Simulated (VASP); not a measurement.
# EuO: how cutoff and mesh change the relaxed cell, part 2 of 2

Aim: test the relaxed volume of EuO against cutoff and mesh. The starting structure is a measured crystal structure from the Crystallography Open Database. The first relaxation on each setting starts from this cell expanded by 3 % in volume.

VASP 6.6.1.

Results so far: reference 15.28 Å³ an atom; a cutoff of 400 eV 14.84 Å³ an atom.

## (4) Relaxation with a 6×6×6 mesh

Level of this step: PBEsol, spin-polarised from a ferromagnetic start (one magnetic atom a cell); plane waves and PAW (Eu, O) (VASP).

Against step 2 the input has a 6×6×6 mesh. This run starts from the cell of an earlier relaxation, which isn't shown; the restart sets up the plane waves anew.

The input, INCAR:

```
SYSTEM = EuO
PREC = Accurate
ENCUT = 520
EDIFF = 1E-06
NELM = 150
ISMEAR = 0
SIGMA = 0.05
LREAL = .FALSE.
ALGO = Normal
GGA = PS
NBANDS = 23
ISPIN = 2
MAGMOM = 7 0
LASPH = .TRUE.
LMAXMIX = 6
AMIX = 0.2
BMIX = 1E-04
AMIX_MAG = 0.8
BMIX_MAG = 1E-04
LORBIT = 11
LWAVE = .FALSE.
LCHARG = .FALSE.
KPAR = 4
IBRION = 2
NSW = 50
ISIF = 3
EDIFFG = -0.006
```

The input, POSCAR:

```
EuO
1.0
    0.0000000000      2.4825428284      2.4825428284
    2.4825428284      0.0000000000      2.4825428284
    2.4825428284      2.4825428284      0.0000000000
Eu O
1 1
Direct
    0.0000000000      0.0000000000      0.0000000000
    0.5000000000      0.5000000000      0.5000000000
```

The input, KPOINTS:

```
Automatic mesh
0
Gamma
6 6 6
0 0 0
```

PAW data sets: Eu and O (PBE family, release 64).

The run is started by

```sh
$ mpirun -np 4 vasp_std
```

Output:

```text
[... set-up lines as in an earlier step ...]
 entering main loop
       N       E                     dE             d eps       ncg     rms          rms(c)
DAV:   1     0.131966901925E+03    0.13197E+03   -0.88090E+03  2126   0.474E+03
DAV:   2    -0.618030212102E+01   -0.13815E+03   -0.12086E+03  2054   0.403E+02
DAV:   3    -0.197111508706E+02   -0.13531E+02   -0.13196E+02  2033   0.985E+01
DAV:   4    -0.216640669097E+02   -0.19529E+01   -0.19075E+01  2797   0.218E+01
[...]
DAV:  14    -0.227867490676E+02    0.17398E-03   -0.21237E-04  2137   0.158E-01    0.286E-01
DAV:  15    -0.227867322957E+02    0.16772E-04   -0.77186E-05  2378   0.127E-01    0.176E-01
DAV:  16    -0.227867318265E+02    0.46922E-06   -0.40517E-06  2018   0.292E-02
   1 F= -.22786732E+02 E0= -.22785713E+02  d E =-.227867E+02  mag=     6.9168
[...]
N       E                     dE             d eps       ncg     rms          rms(c)
DAV:   1    -0.227882063736E+02   -0.14741E-02   -0.12382E-02  2119   0.141E+00    0.522E-01
[...]
DAV:   8    -0.227867000340E+02   -0.54952E-06   -0.46639E-06  2367   0.144E-02
   2 F= -.22786700E+02 E0= -.22785676E+02  d E =0.317925E-04  mag=     6.9167
 trial-energy change:    0.000032  1 .order    0.000026   -0.000031    0.000083
 step:   0.2192(harm=  0.2706)  dis= 0.00000  next Energy=   -22.786735 (dE=-0.331E-05)
[...]
N       E                     dE             d eps       ncg     rms          rms(c)
DAV:   1    -0.227876855071E+02   -0.98602E-03   -0.76133E-03  2155   0.109E+00    0.423E-01
DAV:   2    -0.227866967453E+02    0.98876E-03   -0.49908E-03  1928   0.130E+00    0.192E-01
DAV:   3    -0.227867444269E+02   -0.47682E-04   -0.15491E-04  2478   0.134E-01    0.951E-02
DAV:   4    -0.227867419832E+02    0.24438E-05   -0.44875E-05  2449   0.112E-01    0.322E-02
DAV:   5    -0.227867346647E+02    0.73184E-05   -0.86179E-06  2360   0.170E-02    0.269E-02
DAV:   6    -0.227867301608E+02    0.45039E-05   -0.36612E-06  2082   0.129E-02    0.239E-02
DAV:   7    -0.227867281935E+02    0.19673E-05   -0.54940E-06  2241   0.138E-02    0.211E-02
DAV:   8    -0.227867285622E+02   -0.36871E-06   -0.28306E-06  2009   0.107E-02
   3 F= -.22786729E+02 E0= -.22785710E+02  d E =0.326433E-05  mag=     6.9167
[...]
reached required accuracy - stopping structural energy minimisation
```

The job ended after 40 s (4 MPI ranks of Intel Xeon Platinum 8259CL at 2.50GHz (Skylake/Cascade Lake), shared host; peak memory 0.75 GiB; 2.6 min of CPU time).

OUTCAR, selected parts (step 4):

```text
  Total        0.0027316      0.0027316      0.0027316      0.0000000      0.0000000     -0.0000000
  in kB        0.1429759      0.1429759      0.1429759      0.0000000      0.0000000     -0.0000000
  external PRESSURE =       0.1429759 kB  Pullay stress =       0.0000000 kB

 POSITION                                       TOTAL-FORCE (eV/Angst)
 -----------------------------------------------------------------------------------
      0.00000      0.00000      0.00000         0.000000      0.000000      0.000000
      2.48281      2.48281      2.48281        -0.000000      0.000000     -0.000000
 -----------------------------------------------------------------------------------
    total drift:                                0.000000      0.000000      0.000000

  FREE ENERGIE OF THE ION-ELECTRON SYSTEM (eV)
  ---------------------------------------------------
  free  energy   TOTEN  =       -22.7867285622 eV

  energy  without entropy=      -22.7846916451  energy(sigma->0) =      -22.78571010

 magnetization (x)
# of ion       s       p       d       f       tot
--------------------------------------------------
    1       -0.009  -0.090   0.161   6.496   6.558
    2       -0.006  -0.094   0.000   0.000  -0.100
--------------------------------------------------
tot         -0.015  -0.184   0.161   6.496   6.458

[... 1 part as in an earlier step ...]

[... 3 further parts left out ...]
[key lines of the parts left out:]
E-fermi :   5.2098
```

With a 6×6×6 mesh the cell ends at 15.305 Å³ an atom, +0.18 % from the reference.

## (5) Relaxation with a cutoff of 680 eV

Against step 2 the input has ENCUT = 680. This run starts from the cell of an earlier relaxation, which isn't shown; the restart sets up the plane waves anew.

INCAR, as its differences from that of step 4:

```diff
@@ -2,3 +2,3 @@
 PREC = Accurate
-ENCUT = 520
+ENCUT = 680
 EDIFF = 1E-06
```

The input, POSCAR:

```
EuO
1.0
    0.0000000000      2.4803061653      2.4803061653
    2.4803061653      0.0000000000      2.4803061653
    2.4803061653      2.4803061653      0.0000000000
Eu O
1 1
Direct
    0.0000000000      0.0000000000      0.0000000000
    0.5000000000      0.5000000000      0.5000000000
```

The input, KPOINTS:

```
Automatic mesh
0
Gamma
12 12 12
0 0 0
```

The run is started by

```sh
$ mpirun -np 4 vasp_std
```

Output:

```text
[... set-up lines as in an earlier step ...]
 entering main loop
       N       E                     dE             d eps       ncg     rms          rms(c)
DAV:   1     0.158656465142E+03    0.15866E+03   -0.10392E+04  9513   0.593E+03
DAV:   2    -0.962434218031E+00   -0.15962E+03   -0.13777E+03  9170   0.453E+02
DAV:   3    -0.192825431209E+02   -0.18320E+02   -0.17819E+02  9063   0.119E+02
DAV:   4    -0.216409965913E+02   -0.23585E+01   -0.23193E+01 12554   0.266E+01
[...]
DAV:  14    -0.227941971466E+02    0.23177E-03   -0.26889E-04  8789   0.206E-01    0.269E-01
DAV:  15    -0.227941893731E+02    0.77735E-05   -0.42288E-05 10807   0.104E-01    0.115E-01
DAV:  16    -0.227941885358E+02    0.83726E-06   -0.16773E-06  7707   0.222E-02
   1 F= -.22794189E+02 E0= -.22793243E+02  d E =-.227942E+02  mag=     6.8854
[... from here on, the cycles between the ionic steps are left out ...]
   2 F= -.22793952E+02 E0= -.22793000E+02  d E =0.236406E-03  mag=     6.8856
   3 F= -.22794151E+02 E0= -.22793203E+02  d E =0.378416E-04  mag=     6.8854
   4 F= -.22794172E+02 E0= -.22793224E+02  d E =0.167783E-04  mag=     6.8854
   5 F= -.22794184E+02 E0= -.22793238E+02  d E =0.415225E-05  mag=     6.8854
   6 F= -.22794183E+02 E0= -.22793236E+02  d E =0.572149E-05  mag=     6.8854
   7 F= -.22794178E+02 E0= -.22793231E+02  d E =0.107980E-04  mag=     6.8854
   8 F= -.22794174E+02 E0= -.22793227E+02  d E =0.147764E-04  mag=     6.8854
   9 F= -.22794172E+02 E0= -.22793225E+02  d E =0.166784E-04  mag=     6.8854
[...]
reached required accuracy - stopping structural energy minimisation
```

The job ended after 3.7 min (4 MPI ranks; peak memory 1.2 GiB).

Parts of OUTCAR (step 5):

```text
  Total       -0.0022486     -0.0022486     -0.0022486      0.0000000      0.0000000      0.0000000
  in kB       -0.1179359     -0.1179359     -0.1179359      0.0000000      0.0000000      0.0000000
  external PRESSURE =      -0.1179359 kB  Pullay stress =       0.0000000 kB

 POSITION                                       TOTAL-FORCE (eV/Angst)
 -----------------------------------------------------------------------------------
      0.00000      0.00000      0.00000         0.000000      0.000000      0.000000
      2.48112      2.48112      2.48112        -0.000000     -0.000000     -0.000000
 -----------------------------------------------------------------------------------
    total drift:                                0.000000      0.000000      0.000000

  FREE ENERGIE OF THE ION-ELECTRON SYSTEM (eV)
  ---------------------------------------------------
  free  energy   TOTEN  =       -22.7941718574 eV

  energy  without entropy=      -22.7922774052  energy(sigma->0) =      -22.79322463

 magnetization (x)
# of ion       s       p       d       f       tot
--------------------------------------------------
    1       -0.009  -0.089   0.153   6.490   6.544
    2       -0.005  -0.094   0.000   0.000  -0.099
--------------------------------------------------
tot         -0.015  -0.183   0.153   6.490   6.445

[... 2 parts as in an earlier step ...]

[... 2 further parts left out ...]
[key lines of the parts left out:]
E-fermi :   5.1892
```

With a cutoff of 680 eV the cell ends at 15.274 Å³ an atom, -0.02 % from the reference.

## (6) Relaxation with a 16×16×16 mesh

Against step 2 the input has a 16×16×16 mesh. This run starts from the cell of an earlier relaxation, which isn't shown; the restart sets up the plane waves anew.

INCAR, as its differences from that of step 5:

```diff
@@ -2,3 +2,3 @@
 PREC = Accurate
-ENCUT = 680
+ENCUT = 520
 EDIFF = 1E-06
```

The input, POSCAR:

```
EuO
1.0
    0.0000000000      2.4814649408      2.4814649408
    2.4814649408      0.0000000000      2.4814649408
    2.4814649408      2.4814649408      0.0000000000
Eu O
1 1
Direct
    0.0000000000      0.0000000000      0.0000000000
    0.5000000000      0.5000000000      0.5000000000
```

The input, KPOINTS:

```
Automatic mesh
0
Gamma
16 16 16
0 0 0
```

The run is started by

```sh
$ mpirun -np 4 vasp_std
```

Output:

```text
[... set-up lines as in an earlier step ...]
 entering main loop
       N       E                     dE             d eps       ncg     rms          rms(c)
DAV:   1     0.138502715261E+03    0.13850E+03   -0.88193E+03 18866   0.479E+03
DAV:   2    -0.494670001829E+01   -0.14345E+03   -0.12527E+03 18526   0.417E+02
DAV:   3    -0.196537265220E+02   -0.14707E+02   -0.14311E+02 18235   0.104E+02
DAV:   4    -0.216587481637E+02   -0.20050E+01   -0.19740E+01 25479   0.231E+01
[...]
DAV:  19    -0.227874967671E+02   -0.17815E-06   -0.10841E-05 15249   0.622E-02    0.377E-01
DAV:  20    -0.227874957161E+02    0.10510E-05   -0.15269E-06 12862   0.274E-02    0.111E-01
DAV:  21    -0.227874956202E+02    0.95947E-07   -0.49876E-07  9078   0.145E-02
   1 F= -.22787496E+02 E0= -.22786510E+02  d E =-.227875E+02  mag=     6.8852
[...]
reached required accuracy - stopping structural energy minimisation
```

Wall time 92 s (4 MPI ranks); peak memory 1.2 GiB.

OUTCAR, selected parts (step 6):

```text
  Total       -0.0026531     -0.0026531     -0.0026531      0.0000000      0.0000000     -0.0000000
  in kB       -0.1390933     -0.1390933     -0.1390933      0.0000000      0.0000000     -0.0000000
  external PRESSURE =      -0.1390933 kB  Pullay stress =       0.0000000 kB

 POSITION                                       TOTAL-FORCE (eV/Angst)
 -----------------------------------------------------------------------------------
      0.00000      0.00000      0.00000         0.000000     -0.000000     -0.000000
      2.48146      2.48146      2.48146        -0.000000      0.000000      0.000000
 -----------------------------------------------------------------------------------
    total drift:                                0.000000      0.000000      0.000000

  FREE ENERGIE OF THE ION-ELECTRON SYSTEM (eV)
  ---------------------------------------------------
  free  energy   TOTEN  =       -22.7874956202 eV

  energy  without entropy=      -22.7855237701  energy(sigma->0) =      -22.78650970

[... 2 parts as in an earlier step ...]

[... 3 further parts left out ...]
[key lines of the parts left out:]
E-fermi :   5.1853
```

With a 16×16×16 mesh the cell ends at 15.280 Å³ an atom, +0.02 % from the reference.

## (7) All runs side by side

```
               run  volume (Å³/atom)  change (%)  pressure left (GPa)  core minutes
         reference            15.277           -                -0.06          26.3
a cutoff of 400 eV            14.835       -2.89                 0.02          13.5
      a 6×6×6 mesh            15.305        0.18                 0.01           9.8
a cutoff of 680 eV            15.274       -0.02                -0.01          42.3
   a 16×16×16 mesh             15.28        0.02                -0.01          39.7
```

Core minutes are wall time times ranks, summed over the relaxations behind a row (those for a bulk modulus apart), on shared hosts.

## (8) Outcome

```
volume of the reference                          : 15.28 Å³/atom
volume against the reference, a cutoff of 400 eV : -2.89 %
volume against the reference, a 6×6×6 mesh       : +0.18 %
volume against the reference, a cutoff of 680 eV : -0.02 %
volume against the reference, a 16×16×16 mesh    : +0.02 %
```

**Reading.** The volume moves most with a cutoff of 400 eV: -2.89 % against the reference (520 eV, 12×12×12 mesh). On finer settings it changes by -0.02 % with a cutoff of 680 eV and +0.02 % with a 16×16×16 mesh. The relaxations stop with up to 0.06 GPa left, which at a bulk modulus of 50 GPa, to name a scale, is 0.12 % of the volume. That understates it: a restart alone still moved the volume by up to 1.7 %. A cell that shrinks at the lower cutoff is the usual mark of Pulay stress, the error that a plane-wave basis makes when it is kept while the volume changes. Further runs on this material are not shown.

[Lines on the potential files, build, host, timing and source positions are cut from VASP's logs without a mark.]

[Logs are printed without paths, hosts, clocks, repeated set-up lines and the standing remarks that a program may print on its own settings, such as how far it seeks lower states.]

[Hosts, paths, dates, database ids (printed as entryN), source tags and the programs' standing remarks are cut or masked in the printed files.]
